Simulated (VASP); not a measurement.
# AlAs: how cutoff and mesh change the relaxed cell

How far does the relaxed cell of AlAs depend on cutoff and k mesh? The starting structure is a measured crystal structure from the Crystallography Open Database. The first relaxation on each setting starts from this cell expanded by 3 % in volume.

Calculated with VASP 6.6.1; Kohn-Sham DFT with plane waves and PAW; PBEsol.

### 1. The starting structure

The structure is cubic, space group F-43m (No. 216). The conventional cell has a = 5.661 Å, b = 5.661 Å, c = 5.661 Å, α = 90.00°, β = 90.00°, γ = 90.00°. Nearest to As lie 4 Al at 2.45 Å. Al has 4 As at 2.45 Å nearest. Farther neighbours are not listed.

Structure file:

```cif
data_structure
_symmetry_space_group_name_H-M 'F-43m'
_symmetry_Int_Tables_number 216
_cell_length_a 5.6608
_cell_length_b 5.6608
_cell_length_c 5.6608
_cell_angle_alpha 90.000
_cell_angle_beta 90.000
_cell_angle_gamma 90.000
_cell_volume 181.40
loop_
_atom_site_label
_atom_site_type_symbol
_atom_site_symmetry_multiplicity
_atom_site_Wyckoff_symbol
_atom_site_fract_x
_atom_site_fract_y
_atom_site_fract_z
_atom_site_occupancy
As1 As 4 c 0.25000 0.25000 0.25000 1
Al1 Al 4 a 0.00000 0.00000 0.00000 1
```

### 2. Reference relaxation

This run starts from the cell of an earlier relaxation, which isn't shown; the restart sets up the plane waves anew.

Contents of INCAR:

```
SYSTEM = AlAs
PREC = Accurate
ENCUT = 450
EDIFF = 1E-06
NELM = 100
ISMEAR = 0
SIGMA = 0.03
LREAL = .FALSE.
ALGO = Normal
GGA = PS
NBANDS = 10
LORBIT = 11
LWAVE = .FALSE.
LCHARG = .FALSE.
KPAR = 8
IBRION = 2
NSW = 50
ISIF = 3
EDIFFG = -0.006
```

Contents of POSCAR:

```
AlAs
1.0
    0.0000000000      2.8410260131      2.8410260131
    2.8410260131      0.0000000000      2.8410260131
    2.8410260131      2.8410260131      0.0000000000
As Al
1 1
Direct
    0.7500000000      0.7500000000      0.7500000000
    0.0000000000      0.0000000000      0.0000000000
```

Contents of KPOINTS:

```
Automatic mesh
0
Gamma
6 6 6
0 0 0
```

PAW data sets: As and Al (PBE family, release 64).

Run with:

```
mpirun -np 8 vasp_std
```

What it wrote:

```text
[banner, memory and clock lines left out]
running    8 mpi-ranks, on    1 nodes
 distrk:  each k-point on    1 cores,    8 groups
 distr:  one band on    1 cores,    1 groups

 POSCAR found type information on POSCAR AsAl
 POSCAR found :  2 types and       2 ions
|                                                                             |
|           W    W    AA    RRRRR   N    N  II  N    N   GGGG   !!!           |
|           W    W   A  A   R    R  NN   N  II  NN   N  G    G  !!!           |
|           W    W  A    A  R    R  N N  N  II  N N  N  G       !!!           |
|           W WW W  AAAAAA  RRRRR   N  N N  II  N  N N  G  GGG   !            |
|           WW  WW  A    A  R   R   N   NN  II  N   NN  G    G                |
|           W    W  A    A  R    R  N    N  II  N    N   GGGG   !!!           |
|                                                                             |
|     For optimal performance we recommend to set                             |
|       NCORE = 2 up to number-of-cores-per-socket                            |
|     NCORE specifies how many cores store one orbital (NPAR=cpu/NCORE).      |
|     This setting can greatly improve the performance of VASP for DFT.       |
|     The default, NCORE=1 might be grossly inefficient on modern             |
|     multi-core architectures or massively parallel machines. Do your        |
|     Unfortunately you need to use the default for GW and RPA                |
|     calculations (for HF NCORE is supported but not extensively tested      |
|     yet).                                                                   |
|                                                                             |

|                                                                             |
|               ----> ADVICE to this user running VASP <----                  |
|                                                                             |
|     You enforced a specific xc type in the INCAR file but a different       |
|     [... a line on the potential file left out ...]
|     I HOPE YOU KNOW WHAT YOU ARE DOING!                                     |
|                                                                             |

 LDA part: xc-table for (Slater+PW92), standard interpolation
 POSCAR, INCAR and KPOINTS ok, starting setup
 FFT: planning ... GRIDC
 FFT: planning ... GRID_SOFT
 FFT: planning ... GRID
 WAVECAR not read
 entering main loop
       N       E                     dE             d eps       ncg     rms          rms(c)
DAV:   1     0.123329034534E+02    0.12333E+02   -0.27867E+03   320   0.527E+02
DAV:   2    -0.947144704327E+01   -0.21804E+02   -0.20658E+02   408   0.858E+01
DAV:   3    -0.103156041551E+02   -0.84416E+00   -0.84299E+00   390   0.179E+01
DAV:   4    -0.103221851142E+02   -0.65810E-02   -0.65806E-02   394   0.184E+00
DAV:   5    -0.103222499526E+02   -0.64838E-04   -0.64837E-04   380   0.183E-01    0.325E+00
DAV:   6    -0.101010089277E+02    0.22124E+00   -0.36958E-01   352   0.234E+00    0.185E+00
DAV:   7    -0.100542591116E+02    0.46750E-01   -0.17801E-01   370   0.174E+00    0.651E-01
DAV:   8    -0.100525094134E+02    0.17497E-02   -0.11315E-02   340   0.529E-01    0.946E-02
DAV:   9    -0.100525295710E+02   -0.20158E-04   -0.50614E-04   358   0.130E-01    0.469E-02
DAV:  10    -0.100525809543E+02   -0.51383E-04   -0.64747E-05   382   0.475E-02    0.636E-03
DAV:  11    -0.100525824682E+02   -0.15140E-05   -0.49961E-06   374   0.113E-02    0.511E-03
DAV:  12    -0.100525823968E+02    0.71434E-07   -0.15982E-06   220   0.574E-03
   1 F= -.10052582E+02 E0= -.10052582E+02  d E =-.100526E+02
 curvature:   0.00 expect dE= 0.000E+00 dE for cont linesearch  0.000E+00
 trial: gam= 0.00000 g(F)=  0.772E-49 g(S)=  0.153E-06 ort = 0.000E+00 (trialstep = 0.100E+01)
 search vector abs. value=  0.154E-06
 reached required accuracy - stopping structural energy minimisation
```

It took 1.6 s on 8 MPI ranks of Intel Xeon 6975P-C (Granite Rapids), shared host; peak memory 1.2 GiB; 8.5 s of CPU time.

Lines that name or quote the potential files are left out of all logs, and their timing lines are given in words.

Parts of OUTCAR (step 2):

```text
ion  position               nearest neighbor table
   1  0.750  0.750  0.750-   2 2.46   2 2.46   2 2.46   2 2.46
   2  0.000  0.000  0.000-   1 2.46   1 2.46   1 2.46   1 2.46

  LATTYP: Found a face centered cubic cell.
 ALAT       =     5.6820520262

 Subroutine GETGRP returns: Found 24 space group operations
 (whereof 24 operations were pure point group operations)

The static configuration has the point symmetry T_d .

 Found     16 irreducible k-points:

   k-points           NKPTS =     16   k-points in BZ     NKDIM =     16   number of bands    NBANDS=     10

   dimension x,y,z NGX =    28 NGY =   28 NGZ =   28
   dimension x,y,z NGXF=    56 NGYF=   56 NGZF=   56

   ENCUT  =  450.0 eV  33.07 Ry    5.75 a.u.   6.95  6.95  6.95*2*pi/ulx,y,z

   NELECT =       8.0000    total number of electrons

 k-points in reciprocal lattice and weights: Automatic mesh
   0.00000000  0.00000000  0.00000000       0.005
   0.16666667  0.00000000  0.00000000       0.037
   0.33333333  0.00000000  0.00000000       0.037
   0.50000000  0.00000000  0.00000000       0.019
   0.16666667  0.16666667  0.00000000       0.028
   0.33333333  0.16666667  0.00000000       0.111
   0.50000000  0.16666667  0.00000000       0.111
  -0.33333333  0.16666667  0.00000000       0.111
  -0.16666667  0.16666667  0.00000000       0.056
[...]
-0.33333333  0.33333333  0.16666667       0.111
  -0.33333333  0.50000000  0.16666667       0.056

 average (electrostatic) potential at core
       1 -49.5022       2 -76.0576

 E-fermi :   3.8729

 k-point     1 :       0.0000    0.0000    0.0000
  band No.  band energies     occupation
      1      -8.1118      2.00000
      2       3.7133      2.00000
      3       3.7133      2.00000
      4       3.7133      2.00000
      5       5.6033      0.00000
      6       7.9517      0.00000
      7       7.9517      0.00000
      8       7.9517      0.00000
      9      12.3586      0.00000
    ...

 k-point     2 :       0.1667    0.0000    0.0000
  band No.  band energies     occupation
      1      -7.8464      2.00000
      2       1.6021      2.00000
      3       3.4519      2.00000
      4       3.4519      2.00000
      5       6.4206      0.00000
      6       8.3839      0.00000
      7       8.3839      0.00000
      8       8.8013      0.00000
      9      11.8724      0.00000
    ...

 k-point     3 :       0.3333    0.0000    0.0000
  band No.  band energies     occupation
      1      -7.1755      2.00000
      2      -0.7752      2.00000
      3       3.0546      2.00000
      4       3.0546      2.00000
      5       5.9748      0.00000
      6       8.5146      0.00000
      7       8.5146      0.00000
      8      11.0419      0.00000
      9      12.6736      0.00000
    ...

  Total       -0.0014563     -0.0014563     -0.0014563      0.0000000      0.0000000     -0.0000000
  in kB       -0.0508736     -0.0508736     -0.0508736      0.0000000      0.0000000     -0.0000000
  external PRESSURE =      -0.0508736 kB  Pullay stress =       0.0000000 kB

  energy-cutoff  :      450.00
  volume of cell :       45.86
      direct lattice vectors                 reciprocal lattice vectors
     0.000000000  2.841026013  2.841026013    -0.175992757  0.175992757  0.175992757
     2.841026013  0.000000000  2.841026013     0.175992757 -0.175992757  0.175992757
     2.841026013  2.841026013  0.000000000     0.175992757  0.175992757 -0.175992757

 POSITION                                       TOTAL-FORCE (eV/Angst)
 -----------------------------------------------------------------------------------
      4.26154      4.26154      4.26154         0.000000     -0.000000     -0.000000
      0.00000      0.00000      0.00000        -0.000000      0.000000      0.000000
 -----------------------------------------------------------------------------------
    total drift:                               -0.000000     -0.000000     -0.000000

  FREE ENERGIE OF THE ION-ELECTRON SYSTEM (eV)
  ---------------------------------------------------
  free  energy   TOTEN  =       -10.0525823968 eV

  energy  without entropy=      -10.0525823968  energy(sigma->0) =      -10.05258240

 reached required accuracy - stopping structural energy minimisation

 total charge
# of ion       s       p       d       tot
------------------------------------------
    1        1.196   1.677   0.024   2.896
    2        0.401   0.364   0.000   0.766
--------------------------------------------------
tot          1.597   2.041   0.024   3.662

[... 3 further parts left out ...]
```

CONTCAR:

```
AlAs
   1.00000000000000
     0.0000000000000000    2.8410260131000000    2.8410260131000000
     2.8410260131000000    0.0000000000000000    2.8410260131000000
     2.8410260131000000    2.8410260131000000    0.0000000000000000
  As              Al
     1     1
Direct
     0.7500000000000000    0.7500000000000000    0.7500000000000000
     0.0000000000000000    0.0000000000000000    0.0000000000000000
```

The PAW data sets were made with PBE, which is usual practice but a small mismatch for other functionals. The run keeps the 24 symmetry operations of its start, so it cannot find a distortion of lower symmetry.

The reference relaxation ends at 22.931 Å³ an atom. Pressures at 0.985 and 1.015 times this volume, from two more relaxations that aren't shown, give a bulk modulus of 72.6 GPa.

### 3. Relaxation with a cutoff of 240 eV

Against step 2 the input has ENCUT = 240. This run starts from the cell of an earlier relaxation, which isn't shown; the restart sets up the plane waves anew.

INCAR, as its differences from that of step 2:

```diff
@@ -2,3 +2,3 @@
 PREC = Accurate
-ENCUT = 450
+ENCUT = 240
 EDIFF = 1E-06
```

Contents of POSCAR:

```
AlAs
1.0
    0.0000000000      2.8404041237      2.8404041237
    2.8404041237      0.0000000000      2.8404041237
    2.8404041237      2.8404041237      0.0000000000
As Al
1 1
Direct
    0.7500000000      0.7500000000      0.7500000000
    0.0000000000      0.0000000000      0.0000000000
```

KPOINTS is that of step 2.

Run with:

```
mpirun -np 8 vasp_std
```

What it wrote:

```text
[banner, memory and clock lines left out]
running    8 mpi-ranks, on    1 nodes
[...]
[... a notice as in an earlier step ...]

 [... a notice as in an earlier step ...]

 LDA part: xc-table for (Slater+PW92), standard interpolation
 POSCAR, INCAR and KPOINTS ok, starting setup
[...]
entering main loop
       N       E                     dE             d eps       ncg     rms          rms(c)
DAV:   1     0.414224390920E+01    0.41422E+01   -0.19762E+03   336   0.305E+02
DAV:   2    -0.983692139089E+01   -0.13979E+02   -0.13306E+02   414   0.662E+01
DAV:   3    -0.103094204733E+02   -0.47250E+00   -0.47212E+00   380   0.123E+01
DAV:   4    -0.103117777461E+02   -0.23573E-02   -0.23572E-02   382   0.109E+00
[...]
DAV:  10    -0.100425854645E+02   -0.49848E-04   -0.59823E-05   386   0.442E-02    0.615E-03
DAV:  11    -0.100425871364E+02   -0.16719E-05   -0.52987E-06   366   0.109E-02    0.473E-03
DAV:  12    -0.100425870099E+02    0.12647E-06   -0.15495E-06   218   0.549E-03
   1 F= -.10042587E+02 E0= -.10042587E+02  d E =-.100426E+02
[...]
reached required accuracy - stopping structural energy minimisation
```

Run time: 1 s. Hardware: 8 MPI ranks; peak memory 0.86 GiB; 4 s of CPU time.

From OUTCAR (step 3):

```text
  Total       -0.0023668     -0.0023668     -0.0023668      0.0000000      0.0000000     -0.0000000
  in kB       -0.0827359     -0.0827359     -0.0827359      0.0000000      0.0000000     -0.0000000
  external PRESSURE =      -0.0827359 kB  Pullay stress =       0.0000000 kB

 POSITION                                       TOTAL-FORCE (eV/Angst)
 -----------------------------------------------------------------------------------
      4.26061      4.26061      4.26061        -0.000000     -0.000000      0.000000
      0.00000      0.00000      0.00000         0.000000      0.000000     -0.000000
 -----------------------------------------------------------------------------------
    total drift:                                0.000004      0.000004      0.000004

  FREE ENERGIE OF THE ION-ELECTRON SYSTEM (eV)
  ---------------------------------------------------
  free  energy   TOTEN  =       -10.0425870099 eV

  energy  without entropy=      -10.0425870099  energy(sigma->0) =      -10.04258701

[... 2 parts as in an earlier step ...]

[... 2 further parts left out ...]
[key lines of the parts left out:]
E-fermi :   3.8903
```

With a cutoff of 240 eV the cell ends at 22.916 Å³ an atom, -0.07 % from the reference; the bulk modulus is 72.7 GPa against 72.6 GPa.

### 4. Relaxation with a 4×4×4 mesh

Against step 2 the input has a 4×4×4 mesh.

INCAR, as its differences from that of step 3:

```diff
@@ -2,3 +2,3 @@
 PREC = Accurate
-ENCUT = 240
+ENCUT = 450
 EDIFF = 1E-06
```

Contents of POSCAR:

```
AlAs
1.0
    0.0000000000      2.8584255850      2.8584255850
    2.8584255850      0.0000000000      2.8584255850
    2.8584255850      2.8584255850      0.0000000000
As Al
1 1
Direct
    0.7500000000      0.7500000000      0.7500000000
    0.0000000000      0.0000000000      0.0000000000
```

Contents of KPOINTS:

```
Automatic mesh
0
Gamma
4 4 4
0 0 0
```

Run with:

```
mpirun -np 8 vasp_std
```

What it wrote:

```text
[... set-up lines as in an earlier step ...]
 entering main loop
       N       E                     dE             d eps       ncg     rms          rms(c)
DAV:   1     0.103192775665E+02    0.10319E+02   -0.26385E+03   160   0.515E+02
DAV:   2    -0.943392542398E+01   -0.19753E+02   -0.19451E+02   222   0.856E+01
DAV:   3    -0.102263448588E+02   -0.79242E+00   -0.79164E+00   214   0.174E+01
DAV:   4    -0.102311391683E+02   -0.47943E-02   -0.47942E-02   176   0.162E+00
[...]
DAV:  10    -0.994155753329E+01   -0.76232E-04   -0.86712E-05   180   0.546E-02    0.718E-03
DAV:  11    -0.994156058319E+01   -0.30499E-05   -0.70696E-06   190   0.137E-02    0.484E-03
DAV:  12    -0.994156066844E+01   -0.85248E-07   -0.16513E-06   144   0.612E-03
   1 F= -.99415607E+01 E0= -.99415607E+01  d E =-.994156E+01
[...]
N       E                     dE             d eps       ncg     rms          rms(c)
DAV:   1    -0.994905194630E+01   -0.74914E-02   -0.14124E-01   164   0.177E+00    0.369E-01
[...]
DAV:   4    -0.994322421656E+01    0.61889E-04   -0.18045E-04   168   0.701E-02    0.396E-02
DAV:   5    -0.994321232461E+01    0.11892E-04   -0.20761E-05   172   0.228E-02    0.217E-02
DAV:   6    -0.994321261364E+01   -0.28903E-06   -0.91719E-07   130   0.604E-03
   2 F= -.99432126E+01 E0= -.99432126E+01  d E =-.165195E-02
 trial-energy change:   -0.001652  1 .order   -0.001587   -0.006514    0.003341
 step:   0.6698(harm=  0.6610)  dis= 0.00000  next Energy=    -9.943762 (dE=-0.220E-02)
[...]
N       E                     dE             d eps       ncg     rms          rms(c)
DAV:   1    -0.994439954434E+01   -0.11872E-02   -0.15223E-02   164   0.577E-01    0.120E-01
DAV:   2    -0.994389182712E+01    0.50772E-03   -0.98297E-04   180   0.152E-01    0.578E-02
DAV:   3    -0.994376453435E+01    0.12729E-03   -0.45099E-04   166   0.903E-02    0.216E-02
DAV:   4    -0.994375669023E+01    0.78441E-05   -0.19558E-05   168   0.231E-02    0.125E-02
DAV:   5    -0.994375485535E+01    0.18349E-05   -0.22366E-06   148   0.750E-03    0.688E-03
DAV:   6    -0.994375482755E+01    0.27801E-07   -0.10644E-07    84   0.209E-03
   3 F= -.99437548E+01 E0= -.99437548E+01  d E =-.219416E-02
[...]
reached required accuracy - stopping structural energy minimisation
```

Run time: 2.8 s. Hardware: 8 MPI ranks; peak memory 1.3 GiB; 18 s of CPU time.

From OUTCAR (step 4):

```text
  Total       -0.0001760     -0.0001760     -0.0001760      0.0000000      0.0000000      0.0000000
  in kB       -0.0061266     -0.0061266     -0.0061266      0.0000000      0.0000000      0.0000000
  external PRESSURE =      -0.0061266 kB  Pullay stress =       0.0000000 kB

 POSITION                                       TOTAL-FORCE (eV/Angst)
 -----------------------------------------------------------------------------------
      4.26685      4.26685      4.26685        -0.000000     -0.000000     -0.000000
      0.00000      0.00000      0.00000         0.000000      0.000000      0.000000
 -----------------------------------------------------------------------------------
    total drift:                               -0.000000     -0.000000     -0.000000

  FREE ENERGIE OF THE ION-ELECTRON SYSTEM (eV)
  ---------------------------------------------------
  free  energy   TOTEN  =        -9.9437548275 eV

  energy  without entropy=       -9.9437548275  energy(sigma->0) =       -9.94375483

[... 1 part as in an earlier step ...]

[... 3 further parts left out ...]
[key lines of the parts left out:]
E-fermi :   3.8700
```

With a 4×4×4 mesh the cell ends at 23.017 Å³ an atom, +0.37 % from the reference; the bulk modulus is 72.5 GPa against 72.6 GPa.

(Part 1 of 2 ends here.)

[Lines on the potential files, build, host, timing and source positions are cut from VASP's logs without a mark.]

[Logs are printed without paths, hosts, clocks, repeated set-up lines and the standing remarks that a program may print on its own settings, such as how far it seeks lower states.]

[Hosts, paths, dates, database ids (printed as entryN), source tags and the programs' standing remarks are cut or masked in the printed files.]
